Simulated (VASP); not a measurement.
# TePd3 (I4/mmm) in VASP: single point with PBEsol

Aim: the single point of TePd3 with PBEsol.

Everything below comes from runs of VASP 6.6.1. Logs are shortened: lines on timing, memory, paths and dates and some standing lists are left out, and cuts for length are marked.

### Step 1. The cell of the first run

Symmetry: I4/mmm, No. 139, tetragonal system. Conventional cell: a = 4.597 Å, b = 4.597 Å, c = 6.535 Å, α = 90.00°, β = 90.00°, γ = 90.00°. Te (site symmetry 4/mmm) has 14 Pd at 2.82 to 3.27 Å within 3.7 Å. Within 3.7 Å of Pd (site symmetry -4m2) lie 4 Te at 2.82 Å and 10 Pd at 2.82 to 3.27 Å. Pd (site symmetry 4/mmm) has 8 Pd at 2.82 Å and 6 Te at 3.25 to 3.27 Å within 3.7 Å.

### Step 2. Single point, PBEsol

File INCAR:

```
SYSTEM = TePd3
PREC = Accurate
ENCUT = 520
EDIFF = 1E-6
ISMEAR = 0
SIGMA = 0.1
LREAL = .FALSE.
LASPH = .TRUE.
NELM = 60
ALGO = Fast
ISIF = 2
LWAVE = .FALSE.
LCHARG = .FALSE.
GGA = PS
NBANDS = 26
```

File KPOINTS:

```
Automatic mesh
0
G
  14 14 14
  0 0 0
```

File POSCAR:

```
TePd3
1.0
   -2.2986809100      2.2986809100      3.2676985100
    2.2986809100     -2.2986809100      3.2676985100
    2.2986809100      2.2986809100     -3.2676985100
Te Pd
1 3
Direct
    0.0000000000      0.0000000000      0.0000000000
    0.7500000000      0.2500000000      0.5000000000
    0.2500000000      0.7500000000      0.5000000000
    0.5000000000      0.5000000000      0.0000000000
```

Potentials or basis: VASP PAW PBE potentials, release 64 (Te, Pd).

Command:

```console
$ cat potpaw_PBE.64/Te/POTCAR potpaw_PBE.64/Pd/POTCAR > POTCAR
$ mpirun -np 1 vasp_std > vasp.out
```

OUTCAR:

```text
SYSTEM = TePd3
   PREC = Accurate
   ENCUT = 520
   EDIFF = 1E-6
   ISMEAR = 0
   LREAL = .FALSE.
   LASPH = .TRUE.
   NELM = 60
   ISIF = 2
   GGA = PS

 ion  position               nearest neighbor table
   1  0.000  0.000  0.000-   2 2.82   3 2.82   2 2.82   3 2.82   2 2.82   3 2.82   2 2.82   3 2.82
                             4 3.25   4 3.25   4 3.25   4 3.25   4 3.27   4 3.27
   2  0.750  0.250  0.500-   4 2.82   1 2.82   1 2.82   4 2.82   1 2.82   4 2.82   4 2.82   1 2.82
                             3 3.25   3 3.25   3 3.25   3 3.25   3 3.27   3 3.27
   3  0.250  0.750  0.500-   1 2.82   4 2.82   1 2.82   4 2.82   1 2.82   4 2.82   1 2.82   4 2.82
                             2 3.25   2 3.25   2 3.25   2 3.25   2 3.27   2 3.27
   4  0.500  0.500  0.000-   3 2.82   2 2.82   2 2.82   3 2.82   2 2.82   3 2.82   3 2.82   2 2.82
                             1 3.25   1 3.25   1 3.25   1 3.25   1 3.27   1 3.27

  LATTYP: Found a body centered tetragonal cell.
 ALAT       =     4.5973618200
 C/A-ratio  =     1.4215537684

  Lattice vectors:

 A1 = (  -2.2986809100,   2.2986809100,   3.2676985100)
 A2 = (   2.2986809100,  -2.2986809100,   3.2676985100)
 A3 = (   2.2986809100,   2.2986809100,  -3.2676985100)

Analysis of symmetry for initial positions (statically):
=====================================================================
 Subroutine PRICEL returns:
 Original cell was already a primitive cell.

 Routine SETGRP: Setting up the symmetry group for a
 body centered tetragonal supercell.

 Subroutine GETGRP returns: Found 16 space group operations
 (whereof 16 operations were pure point group operations)
 out of a pool of 16 trial point group operations.

The static configuration has the point symmetry D_4h.

Analysis of symmetry for dynamics (positions and initial velocities):
=====================================================================
 Subroutine PRICEL returns:
 Original cell was already a primitive cell.

 Routine SETGRP: Setting up the symmetry group for a
 body centered tetragonal supercell.

 Subroutine GETGRP returns: Found 16 space group operations
 (whereof 16 operations were pure point group operations)
 out of a pool of 16 trial point group operations.

The dynamic configuration has the point symmetry D_4h.

 Subroutine INISYM returns: Found 16 space group operations
 (whereof 16 operations are pure point group operations),
 and found     1 'primitive' translations

----------------------------------------------------------------------------------------

                                     Primitive cell

  volume of cell :      69.0652

  direct lattice vectors                    reciprocal lattice vectors
    -2.298680910  2.298680910  3.267698510     0.000000000  0.217516054  0.153012892
     2.298680910 -2.298680910  3.267698510     0.217516054  0.000000000  0.153012892
     2.298680910  2.298680910 -3.267698510     0.217516054  0.217516054  0.000000000

  length of vectors
     4.609308126  4.609308126  4.609308126     0.265943939  0.265943939  0.307614153

  position of ions in fractional coordinates (direct lattice)
     0.000000000  0.000000000  0.000000000
     0.750000000  0.250000000  0.500000000
     0.250000000  0.750000000  0.500000000
     0.500000000  0.500000000  0.000000000

  ion indices of the primitive-cell ions
   primitive index   ion index
                 1           1
                 2           2
                 3           3
                 4           4

----------------------------------------------------------------------------------------

 KPOINTS: Automatic mesh

Automatic generation of k-mesh.
 Grid dimensions read from file:
 generate k-points for:   14   14   14

 Generating k-lattice:

  Cartesian coordinates                     Fractional coordinates (reciprocal lattice)
     0.000000000  0.015536861  0.010929492     0.071428571  0.000000000 -0.000000000
     0.015536861  0.000000000  0.010929492     0.000000000  0.071428571 -0.000000000
     0.015536861  0.015536861  0.000000000     0.000000000  0.000000000  0.071428571

  Length of vectors
     0.018995996  0.018995996  0.021972440

  Shift w.r.t. Gamma in fractional coordinates (k-lattice)
     0.000000000  0.000000000  0.000000000

 Subroutine IBZKPT returns following result:
 ===========================================

 Found    244 irreducible k-points:

 Following reciprocal coordinates:
            Coordinates               Weight
  0.000000  0.000000  0.000000      1.000000
  0.071429  0.000000 -0.000000      8.000000
  0.142857  0.000000 -0.000000      8.000000
  0.214286  0.000000 -0.000000      8.000000
  0.285714  0.000000 -0.000000      8.000000
  0.357143  0.000000 -0.000000      8.000000
[... 16 lines left out ...]
  0.214286  0.142857 -0.000000     16.000000
  0.285714  0.142857  0.000000     16.000000
 [... further k-points ...]
   k-points           NKPTS =    244   k-points in BZ     NKDIM =    244   number of bands    NBANDS=     26
   number of dos      NEDOS =    301   number of ions     NIONS =      4
   total plane-waves  NPLWV =  46656
   dimension x,y,z NGX =    36 NGY =   36 NGZ =   36
   dimension x,y,z NGXF=    72 NGYF=   72 NGZF=   72
   ions per type =               1   3
   NGX,Y,Z   is equivalent  to a cutoff of  12.98, 12.98, 12.98 a.u.
   NGXF,Y,Z  is equivalent  to a cutoff of  25.97, 25.97, 25.97 a.u.
 SYSTEM =  TePd3
   PREC   = accura    normal or accurate (medium, high low for compatibility)
   ISTART =      0    job   : 0-new  1-cont  2-samecut
   ICHARG =      2    charge: 1-file 2-atom 10-const
   ISPIN  =      1    spin polarized calculation?
   LNONCOLLINEAR =      F non collinear calculations
   LSORBIT =      F    spin-orbit coupling
   LASPH  =      T    aspherical Exc in radial PAW
   ENCUT  =  520.0 eV  38.22 Ry    6.18 a.u.   8.57  8.57  8.57*2*pi/ulx,y,z
   NELM   =     60;   NELMIN=  2; NELMDL= -5     # of ELM steps
   EDIFF  = 0.1E-05   stopping-criterion for ELM
   LREAL  =      F    real-space projection
   EDIFFG = 0.1E-04   stopping-criterion for IOM
   NSW    =      0    number of steps for IOM
   IBRION =     -1    ionic relax: 0-MD 1-quasi-New 2-CG
   NFREE  =      0    steps in history (QN), initial steepest desc. (CG)
   ISIF   =      2    stress and relaxation
   ISYM   =      2    0-nonsym 1-usesym 2-fastsym
   POTIM  = 0.5000    time-step for ionic-motion
   TEBEG  =    0.0;   TEEND  =   0.0 temperature during run
   PSTRESS=    0.0 pullay stress
   NELECT =      36.0000    total number of electrons
   NUPDOWN=      -1.0000    fix difference up-down
   EMIN   =  10.00;   EMAX   =-10.00  energy-range for DOS
   EFERMI =   0.00;   METHOD = LEGACY
   ISMEAR =     0;   SIGMA  =   0.10  broadening in eV -4-tet -1-fermi 0-gaus
   EFERMI_NEDOS =   21; number of points for ismear=-14 and -15
   IALGO  =     68    algorithm
   IMIX   =      4    mixing-type and parameters
     AMIX     =   0.40;   BMIX     =  1.00
     AMIX_MAG =   1.60;   BMIX_MAG =  1.00
  volume/ion in A,a.u.               =      17.27       116.52
  Fermi-wavevector in a.u.,A,eV,Ry     =   1.317516  2.489744 23.617650  1.735848
  Thomas-Fermi vector in A             =   2.447551
   LORBIT       =      0    0 simple, 1 ext, 2 COOP (PROOUT), +10 PAW based schemes
   GGA     = PS    functional components
   LHFCALC =     F    Hartree Fock is set to
   AEXX    =    0.0000 exact exchange contribution
   IVDW    =     0    specifies the selected vdW correction
   LEPSILON=     F    determine dielectric tensor
   LRPA    =     F    only Hartree local field effects (RPA)
 non-spin polarized calculation
 RMM-DIIS sequential band-by-band and
 Gauss-broadening in eV      SIGMA  =   0.10
  energy-cutoff  :      520.00
  volume of cell :       69.07
 maximum number of plane-waves:      1875
 NGX is ok and might be reduce to    36
   NGX = 17   NGY = 17   NGZ = 17

 number of electron      36.0000001 magnetization

 Free energy of the ion-electron system (eV)
  ---------------------------------------------------
  ext. energy  EPLUGINS =         0.00000000
  ---------------------------------------------------
  free energy    TOTEN  =       -22.31569864 eV

  energy without entropy =      -22.30582700  energy(sigma->0) =      -22.31076282

 E-fermi :   9.8968     XC(G=0): -12.4526

 val. band max:        9.8889811869   @ k =  -0.2857  -0.4286   0.2857
 cond. band min:       9.8970518858   @ k =  -0.2143  -0.3571   0.0714
 fundamental gap:      0.0080706989
 Fermi energy:         9.8967856859

 k-point     1 :       0.0000    0.0000    0.0000
  band No.  band energies     occupation
      1      -3.1387      2.00000
      2       4.5416      2.00000
      3       4.5448      2.00000
      4       4.5448      2.00000
      5       5.5397      2.00000
      6       5.5453      2.00000
[... 18 lines left out ...]
     25      17.0407      0.00000
     26      17.0888      0.00000

 k-point     2 :       0.0714    0.0000   -0.0000
  band No.  band energies     occupation
      1      -3.1092      2.00000
      2       4.4587      2.00000
      3       4.5326      2.00000
      4       4.5346      2.00000
      5       5.5938      2.00000
      6       5.5994      2.00000
[... 18 lines left out ...]
     25      17.0667      0.00000
     26      17.0924      0.00000

 k-point     3 :       0.1429    0.0000   -0.0000
  band No.  band energies     occupation
      1      -3.0247      2.00000
      2       4.2495      2.00000
      3       4.5134      2.00000
      4       4.5152      2.00000
      5       5.7389      2.00000
      6       5.7442      2.00000
[... 572 lines left out ...]
 k-point    23 :       0.2143    0.1429   -0.0000
  band No.  band energies     occupation
      1      -2.7290      2.00000
      2       3.7126      2.00000
      3       4.4205      2.00000
      4       4.7705      2.00000
      5       5.9429      2.00000
      6       6.3157      2.00000
[... 18 lines left out ...]
     25      17.6911      0.00000
     26      18.9107      0.00000

 k-point    24 :       0.2857    0.1429    0.0000
  band No.  band energies     occupation
      1      -2.5970      2.00000
      2       3.5862      2.00000
      3       4.4670      2.00000
      4       4.6774      2.00000
      5       6.0457      2.00000
      6       6.3061      2.00000
[... 18 lines left out ...]
     25      17.7943      0.00000
     26      19.5516      0.00000

 [... further k-points ...]

------------------------ aborting loop because EDIFF is reached ----------------------------------------

  FORCE on cell =-STRESS in cart. coord.  units (eV):
  Direction    XX          YY          ZZ          XY          YZ          ZX
  --------------------------------------------------------------------------------------
  -------------------------------------------------------------------------------------
  Total       -3.3915458     -3.3915458     -3.4089444      0.0000000      0.0000000      0.0000000
  in kB      -78.6772051    -78.6772051    -79.0808182      0.0000000      0.0000000      0.0000000
  external PRESSURE =     -78.8117428 kB  Pullay stress =       0.0000000 kB

 VOLUME and BASIS-vectors are now :
 -----------------------------------------------------------------------------
  energy-cutoff  :      520.00
  volume of cell :       69.07
      direct lattice vectors                 reciprocal lattice vectors
    -2.298680910  2.298680910  3.267698510     0.000000000  0.217516054  0.153012892
     2.298680910 -2.298680910  3.267698510     0.217516054  0.000000000  0.153012892
     2.298680910  2.298680910 -3.267698510     0.217516054  0.217516054  0.000000000

 POSITION                                       TOTAL-FORCE (eV/Angst)
 -----------------------------------------------------------------------------------
      0.00000      0.00000      0.00000         0.000000     -0.000000      0.000000
      0.00000      2.29868      1.63385         0.000000      0.000000      0.000000
      2.29868      0.00000      1.63385        -0.000000      0.000000     -0.000000
      0.00000      0.00000      3.26770         0.000000     -0.000000      0.000000
 -----------------------------------------------------------------------------------
    total drift:                               -0.000000      0.000000      0.000000

  FREE ENERGIE OF THE ION-ELECTRON SYSTEM (eV)
  ---------------------------------------------------
  free  energy   TOTEN  =       -22.3156986405 eV

  energy  without entropy=      -22.3058270044  energy(sigma->0) =      -22.31076282
```

Wall time 8.8 min (1 thread of Intel Xeon Platinum 8375C at 2.90GHz (Ice Lake), shared host); peak memory 0.5 GiB.

What came out:

```yaml
Free_energy: -22.3157 eV
Pressure: -7.9 GPa
Band_gap_on_the_k_mesh: zero (bands 18 and 19 overlap by 2.05 eV)
```

Caveat: the cell stands under tension; the PAW data sets were made with another functional, which shifts forces and pressure a little; spin-orbit coupling is left out, which moves the levels of the heavy elements.
